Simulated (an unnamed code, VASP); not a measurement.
# KGe3As3 (Pnma): VASP beside the unnamed code, part 2 of 2

Aim: how closely do two programs agree when they are given the same cell, functional and k mesh? The structure shown is the start of the unnamed-code relaxation below; VASP solves that cell, so the two are compared at the walk's first step.

VASP 6.6.1 and the unnamed code.

So far: Set-up; the unnamed code: relaxation, PBEsol.

### 3. VASP: single point, PBEsol, start cell

Level of this step: PBEsol; plane waves and PAW (K_sv, Ge_d, As) (VASP).

The same cell, functional, mesh and smearing now go to VASP, with its own data sets.

Lines of VASP's logs that name or quote its potential files are left out.

Input file INCAR:

```
SYSTEM = KGe3As3
PREC = Accurate
ENCUT = 410
EDIFF = 1E-06
NELM = 120
ISMEAR = -1
SIGMA = 0.01
LREAL = .FALSE.
ALGO = Normal
GGA = PS
NBANDS = 156
LORBIT = 11
LWAVE = .FALSE.
LCHARG = .FALSE.
ISIF = 2
LASPH = .TRUE.
GGA_COMPAT = .FALSE.
EFERMI = MIDGAP
KPAR = 4
```

Input file POSCAR:

```
KGe3As3
1.0
   10.1484930000      0.0000000000      0.0000000000
    0.0000000000      3.8750040000      0.0000000000
    0.0000000000      0.0000000000     18.9388020000
K Ge As
4 12 12
Direct
    0.7213079814      0.2500000000      0.0425809932
    0.2213079814      0.2500000000      0.4574190068
    0.2786919693      0.7500000000      0.9574190068
    0.7786919693      0.7500000000      0.5425809932
    0.8076989854      0.2500000000      0.3432889789
    0.3076989854      0.2500000000      0.1567110211
    0.1923009652      0.7500000000      0.6567110211
    0.6923009652      0.7500000000      0.8432889789
    0.9135579538      0.2500000000      0.7437370115
    0.4135579538      0.2500000000      0.7562629885
    0.0864419968      0.7500000000      0.2562629885
    0.5864419968      0.7500000000      0.2437370115
    0.0205759613      0.2500000000      0.8687329853
    0.5205759613      0.2500000000      0.6312670147
    0.9794239894      0.7500000000      0.1312670147
    0.4794239894      0.7500000000      0.3687329853
    0.5438609949      0.2500000000      0.8692919964
    0.0438609949      0.2500000000      0.6307080036
    0.4561389558      0.7500000000      0.1307080036
    0.9561389558      0.7500000000      0.3692919964
    0.6140599890      0.2500000000      0.4204930175
    0.1140599890      0.2500000000      0.0795069825
    0.3859399617      0.7500000000      0.5795069825
    0.8859399617      0.7500000000      0.9204930175
    0.7387739736      0.2500000000      0.2187820011
    0.2387739736      0.2500000000      0.2812179989
    0.2612259771      0.7500000000      0.7812179989
    0.7612259771      0.7500000000      0.7187820011
```

Input file KPOINTS:

```
Automatic mesh
0
Gamma
3 7 2
0 0 0
```

PAW data sets: K_sv, Ge_d and As (PBE family, release 64).

The run is started by

```sh
$ mpirun -np 4 vasp_std
```

Numbers of over 12 decimals in the logs are rounded to 6 here.

Output:

```text
[banner, memory and clock lines left out]
running    4 mpi-ranks, on    1 nodes
 distrk:  each k-point on    1 cores,    4 groups
 distr:  one band on    1 cores,    1 groups

 POSCAR found type information on POSCAR K GeAs
 POSCAR found :  3 types and      28 ions
|                                                                             |
|               ----> ADVICE to this user running VASP <----                  |
|                                                                             |
|     You have a (more or less) 'large supercell' and for larger cells it     |
|     might be more efficient to use real-space projection operators.         |
|     Therefore, try LREAL= Auto in the INCAR file.                           |
|     Mind: For very accurate calculation, you might also keep the            |
|     reciprocal projection scheme (i.e. LREAL=.FALSE.).                      |
|                                                                             |

|                                                                             |
|               ----> ADVICE to this user running VASP <----                  |
|                                                                             |
|     You enforced a specific xc type in the INCAR file but a different       |
|     [... a line on the potential file left out ...]
|     I HOPE YOU KNOW WHAT YOU ARE DOING!                                     |
|                                                                             |

 LDA part: xc-table for (Slater+PW92), standard interpolation
 POSCAR, INCAR and KPOINTS ok, starting setup
 FFT: planning ... GRIDC
 FFT: planning ... GRID_SOFT
 FFT: planning ... GRID
 WAVECAR not read
 entering main loop
       N       E                     dE             d eps       ncg     rms          rms(c)
DAV:   1     0.372266781720E+04    0.37227E+04   -0.92773E+04  6476   0.279E+03
DAV:   2     0.696708271800E+03   -0.30260E+04   -0.29125E+04  5008   0.876E+02
DAV:   3    -0.422300823075E+02   -0.73894E+03   -0.70775E+03  5512   0.252E+02
DAV:   4    -0.127765972189E+03   -0.85536E+02   -0.83963E+02  6056   0.903E+01
DAV:   5    -0.131759723987E+03   -0.39938E+01   -0.39569E+01  6056   0.200E+01    0.114E+01
DAV:   6    -0.130502870029E+03    0.12569E+01   -0.44029E+00  8856   0.110E+01    0.696E+00
DAV:   7    -0.130020477095E+03    0.48239E+00   -0.21753E+00  5912   0.427E+00    0.182E+00
DAV:   8    -0.130030898051E+03   -0.10421E-01   -0.41665E-01  7168   0.263E+00    0.740E-01
DAV:   9    -0.130034815018E+03   -0.39170E-02   -0.52678E-02  7928   0.550E-01    0.330E-01
DAV:  10    -0.130035746620E+03   -0.93160E-03   -0.72199E-03  6736   0.231E-01    0.119E-01
DAV:  11    -0.130036173987E+03   -0.42737E-03   -0.10149E-03  6680   0.924E-02    0.542E-02
DAV:  12    -0.130036344061E+03   -0.17007E-03   -0.34312E-04  6800   0.390E-02    0.166E-02
DAV:  13    -0.130036372139E+03   -0.28077E-04   -0.64327E-05  6304   0.219E-02    0.953E-03
DAV:  14    -0.130036376514E+03   -0.43758E-05   -0.11012E-05  5000   0.667E-03    0.475E-03
DAV:  15    -0.130036377905E+03   -0.13904E-05   -0.25854E-06  4096   0.388E-03    0.155E-03
DAV:  16    -0.130036377957E+03   -0.52081E-07   -0.70712E-07  3552   0.204E-03
   1 F= -.13003638E+03 E0= -.13003638E+03  d E =-.907039E-14
```

Hardware: 4 MPI ranks of Intel Xeon Platinum 8488C (Sapphire Rapids), shared host.

OUTCAR, selected parts (step 3):

```text
ion  position               nearest neighbor table
   1  0.721  0.250  0.043-  25 3.34
   2  0.221  0.250  0.457-  26 3.34
   3  0.279  0.750  0.957-  27 3.34
   4  0.779  0.750  0.543-  28 3.34
   5  0.808  0.250  0.343-  21 2.45  25 2.46  20 2.50  20 2.50
   6  0.308  0.250  0.157-  22 2.45  26 2.46  19 2.50  19 2.50
   7  0.192  0.750  0.657-  23 2.45  27 2.46  18 2.50  18 2.50
   8  0.692  0.750  0.843-  24 2.45  28 2.46  17 2.50  17 2.50
   9  0.914  0.250  0.744-  18 2.52  28 2.52  28 2.52  13 2.60
  10  0.414  0.250  0.756-  17 2.52  27 2.52  27 2.52  14 2.60
  11  0.086  0.750  0.256-  20 2.52  26 2.52  26 2.52  15 2.60
  12  0.586  0.750  0.244-  19 2.52  25 2.52  25 2.52  16 2.60
  13  0.021  0.250  0.869-  24 2.57  24 2.57   9 2.60
  14  0.521  0.250  0.631-  23 2.57  23 2.57  10 2.60
  15  0.979  0.750  0.131-  22 2.57  22 2.57  11 2.60
  16  0.479  0.750  0.369-  21 2.57  21 2.57  12 2.60
  17  0.544  0.250  0.869-   8 2.50   8 2.50  10 2.52
  18  0.044  0.250  0.631-   7 2.50   7 2.50   9 2.52
  19  0.456  0.750  0.131-   6 2.50   6 2.50  12 2.52
  20  0.956  0.750  0.369-   5 2.50   5 2.50  11 2.52
  21  0.614  0.250  0.420-   5 2.45  16 2.57  16 2.57
  22  0.114  0.250  0.080-   6 2.45  15 2.57  15 2.57
  23  0.386  0.750  0.580-   7 2.45  14 2.57  14 2.57
  24  0.886  0.750  0.920-   8 2.45  13 2.57  13 2.57
  25  0.739  0.250  0.219-   5 2.46  12 2.52  12 2.52   1 3.34
  26  0.239  0.250  0.281-   6 2.46  11 2.52  11 2.52   2 3.34
  27  0.261  0.750  0.781-   7 2.46  10 2.52  10 2.52   3 3.34
  28  0.761  0.750  0.719-   8 2.46   9 2.52   9 2.52   4 3.34

  LATTYP: Found a simple orthorhombic cell.
 ALAT       =     3.8750040000
 B/A-ratio  =     2.6189632320
 C/A-ratio  =     4.8874277291

 Subroutine GETGRP returns: Found  8 space group operations
 (whereof  2 operations were pure point group operations)

The static configuration has the point symmetry S_2 .
 The point group associated with its full space group is D_2h.

 Found     16 irreducible k-points:

   k-points           NKPTS =     16   k-points in BZ     NKDIM =     16   number of bands    NBANDS=    156

   dimension x,y,z NGX =    70 NGY =   28 NGZ =  126
   dimension x,y,z NGXF=   140 NGYF=   56 NGZF=  252

   ENCUT  =  410.0 eV  30.13 Ry    5.49 a.u.  16.76  6.40 31.27*2*pi/ulx,y,z

   NELECT =     264.0000    total number of electrons

 k-points in reciprocal lattice and weights: Automatic mesh
   0.00000000  0.00000000  0.00000000       0.024
   0.33333333  0.00000000  0.00000000       0.048
   0.00000000  0.14285714  0.00000000       0.048
   0.33333333  0.14285714  0.00000000       0.095
   0.00000000  0.28571429  0.00000000       0.048
   0.33333333  0.28571429  0.00000000       0.095
   0.00000000  0.42857143  0.00000000       0.048
   0.33333333  0.42857143  0.00000000       0.095
   0.00000000  0.00000000  0.50000000       0.024
[...]
0.00000000  0.42857143  0.50000000       0.048
   0.33333333  0.42857143  0.50000000       0.095

 average (electrostatic) potential at core
       1 -34.8685       2 -34.8685       3 -34.8685       4 -34.8685       5 -76.0544
       6 -76.0544       7 -76.0544       8 -76.0544       9 -75.7761      10 -75.7761
      11 -75.7761      12 -75.7761      13 -75.3025      14 -75.3025      15 -75.3025
      16 -75.3025      17 -51.3043      18 -51.3043      19 -51.3043      20 -51.3043
      21 -50.8495      22 -50.8495      23 -50.8495      24 -50.8495      25 -51.1465
      26 -51.1465      27 -51.1465      28 -51.1465

 E-fermi :   3.4716

 k-point     1 :       0.0000    0.0000    0.0000
  band No.  band energies     occupation
    ...
    128       2.2473      2.00000
    129       2.3274      2.00000
    130       2.3355      2.00000
    131       2.5228      2.00000
    132       3.1172      2.00000
    133       3.9105      0.00000
    134       3.9949      0.00000
    135       4.0297      0.00000
    136       4.0708      0.00000
    137       4.2767      0.00000
    ...

 k-point     2 :       0.3333    0.0000    0.0000
  band No.  band energies     occupation
    ...
    128       2.3783      2.00000
    129       2.6344      2.00000
    130       2.8269      2.00000
    131       2.9285      2.00000
    132       2.9924      2.00000
    133       3.7665      0.00000
    134       3.8436      0.00000
    135       3.9684      0.00000
    136       4.1123      0.00000
    137       4.2227      0.00000
    ...

 k-point     3 :       0.0000    0.1429    0.0000
  band No.  band energies     occupation
    ...
    128       2.3048      2.00000
    129       2.6619      2.00000
    130       2.6905      2.00000
    131       2.7013      2.00000
    132       3.1767      2.00000
    133       4.5699      0.00000
    134       4.5785      0.00000
    135       4.6578      0.00000
    136       4.8868      0.00000
    137       4.9466      0.00000
    ...

  Total      -11.0751856    -11.0267186    -10.1247330      0.0000000      0.0000000      0.0000000
  in kB      -23.8251355    -23.7208724    -21.7805050      0.0000000      0.0000000      0.0000000
  external PRESSURE =     -23.1088376 kB  Pullay stress =       0.0000000 kB

  energy-cutoff  :      410.00
  volume of cell :      744.78
      direct lattice vectors                 reciprocal lattice vectors
    10.148493000  0.000000000  0.000000000     0.098536798  0.000000000  0.000000000
     0.000000000  3.875004000  0.000000000     0.000000000  0.258064250  0.000000000
     0.000000000  0.000000000 18.938802000     0.000000000  0.000000000  0.052801650

 POSITION                                       TOTAL-FORCE (eV/Angst)
 -----------------------------------------------------------------------------------
      7.32019      0.96875      0.80643         0.110540     -0.000000     -0.020358
      2.24594      0.96875      8.66297         0.110540      0.000000      0.020358
      2.82830      2.90625     18.13237        -0.110540      0.000000      0.020358
      7.90255      2.90625     10.27583        -0.110540     -0.000000     -0.020358
      8.19693      0.96875      6.50148         0.018569     -0.000000     -0.051242
      3.12268      0.96875      2.96792         0.018569     -0.000000      0.051242
      1.95156      2.90625     12.43732        -0.018569      0.000000      0.051242
      7.02581      2.90625     15.97088        -0.018569     -0.000000     -0.051242
      9.27124      0.96875     14.08549        -0.054137     -0.000000      0.020345
      4.19699      0.96875     14.32271        -0.054137     -0.000000     -0.020345
      0.87726      2.90625      4.85331         0.054137      0.000000     -0.020345
      5.95150      2.90625      4.61609         0.054137     -0.000000      0.020345
      0.20881      0.96875     16.45276        -0.147097      0.000000     -0.006672
      5.28306      0.96875     11.95544        -0.147097      0.000000      0.006672
      9.93968      2.90625      2.48604         0.147097     -0.000000      0.006672
      4.86543      2.90625      6.98336         0.147097      0.000000     -0.006672
      5.51937      0.96875     16.46335         0.083458     -0.000000     -0.229328
      0.44512      0.96875     11.94485         0.083458     -0.000000      0.229328
      4.62912      2.90625      2.47545        -0.083458      0.000000      0.229328
      9.70337      2.90625      6.99395        -0.083458     -0.000000     -0.229328
      6.23178      0.96875      7.96363        -0.008785     -0.000000     -0.165058
      1.15754      0.96875      1.50577        -0.008785     -0.000000      0.165058
      3.91671      2.90625     10.97517         0.008785      0.000000      0.165058
      8.99096      2.90625     17.43304         0.008785     -0.000000     -0.165058
      7.49744      0.96875      4.14347        -0.044865     -0.000000      0.124909
      2.42320      0.96875      5.32593        -0.044865      0.000000     -0.124909
      2.65105      2.90625     14.79533         0.044865     -0.000000     -0.124909
      7.72530      2.90625     13.61287         0.044865     -0.000000      0.124909
 -----------------------------------------------------------------------------------
    total drift:                                0.000025      0.000000      0.000983

  FREE ENERGIE OF THE ION-ELECTRON SYSTEM (eV)
  ---------------------------------------------------
  free  energy   TOTEN  =      -130.0363779568 eV

  energy  without entropy=     -130.0363779568  energy(sigma->0) =     -130.03637796

 total charge
# of ion       s       p       d       tot
------------------------------------------
    1        1.959   5.557   0.026   7.542
    2        1.959   5.557   0.026   7.542
    3        1.959   5.557   0.026   7.542
    4        1.959   5.557   0.026   7.542
    5        1.139   1.133  10.051  12.323
    6        1.139   1.133  10.051  12.323
    7        1.139   1.133  10.051  12.323
    8        1.139   1.133  10.051  12.323
    9        1.164   1.091  10.028  12.282
   10        1.164   1.091  10.028  12.282
   11        1.164   1.091  10.028  12.282
   12        1.164   1.091  10.028  12.282
   13        1.237   0.978  10.005  12.220
   14        1.237   0.978  10.005  12.220
   15        1.237   0.978  10.005  12.220
   16        1.237   0.978  10.005  12.220
   17        1.251   1.480   0.029   2.760
   18        1.251   1.480   0.029   2.760
   19        1.251   1.480   0.029   2.760
   20        1.251   1.480   0.029   2.760
   21        1.254   1.475   0.029   2.757
   22        1.254   1.475   0.029   2.757
   23        1.254   1.475   0.029   2.757
   24        1.254   1.475   0.029   2.757
   25        1.272   1.444   0.034   2.750
   26        1.272   1.444   0.034   2.750
   27        1.272   1.444   0.034   2.750
   28        1.272   1.444   0.034   2.750
--------------------------------------------------
tot         37.103  52.632 120.801 210.535

[... 3 further parts left out ...]
```

The run ends at a pressure of -2.31 GPa, with forces up to 0.24 eV/Å.

### 4. Differences

Known differences besides the potentials themselves: the data sets hold 384 valence electrons in the unnamed code (on its default PAW (the set named soft_2) files) and 264 in VASP; the cutoff is 420 eV in the unnamed code and 410 eV in VASP; the unnamed code makes its cores anew for this functional, VASP keeps those of its PBE data sets. Total energies have different zeros and are not compared.

Forces on 10 of the 28 atoms, those with the largest forces and the largest differences (eV/Å; atoms numbered as in POSCAR):

```csv
atom,"unnamed code x, y, z","VASP x, y, z"
As17,"0.096, 0.000, -0.247","0.083, 0.000, -0.229"
As18,"0.096, 0.000, 0.247","0.083, 0.000, 0.229"
As19,"-0.096, 0.000, 0.247","-0.083, 0.000, 0.229"
As20,"-0.096, 0.000, -0.247","-0.083, 0.000, -0.229"
As22,"-0.005, 0.000, 0.185","-0.009, 0.000, 0.165"
As23,"0.005, 0.000, 0.185","0.009, 0.000, 0.165"
As24,"0.005, 0.000, -0.185","0.009, 0.000, -0.165"
As25,"-0.061, 0.000, 0.153","-0.045, 0.000, 0.125"
As26,"-0.061, 0.000, -0.153","-0.045, 0.000, -0.125"
As27,"0.061, 0.000, -0.153","0.045, 0.000, -0.125"
```

The forces differ by 12 meV/Å r.m.s., which is 13.9 % of the r.m.s. force of 0.083 eV/Å (both taken over all components).

### 5. Outcome

| Quantity | Value |
| --- | --- |
| r.m.s. force difference (single point, PBEsol, start cell) | 12 meV/Å |

The r.m.s. force difference is 12 meV/Å (single point, PBEsol, start cell), at about the 12 meV/Å picked in this series as the mark of a large difference. The data sets hold unlike numbers of valence electrons (384 in the unnamed code and 264 in VASP), so part of the differences may come from the potentials. How closely two codes agree says nothing of how well the functional describes the real material.

[Lines on the potential files, build, host, timing and source positions are cut from VASP's logs without a mark.]

[Logs are printed without paths, hosts, clocks, repeated set-up lines and the standing remarks that a program may print on its own settings, such as how far it seeks lower states.]

[Hosts, paths, dates, database ids (printed as entryN), source tags and the programs' standing remarks are cut or masked in the printed files.]

[VASP runs that did not converge can be left out without a line of their own.]
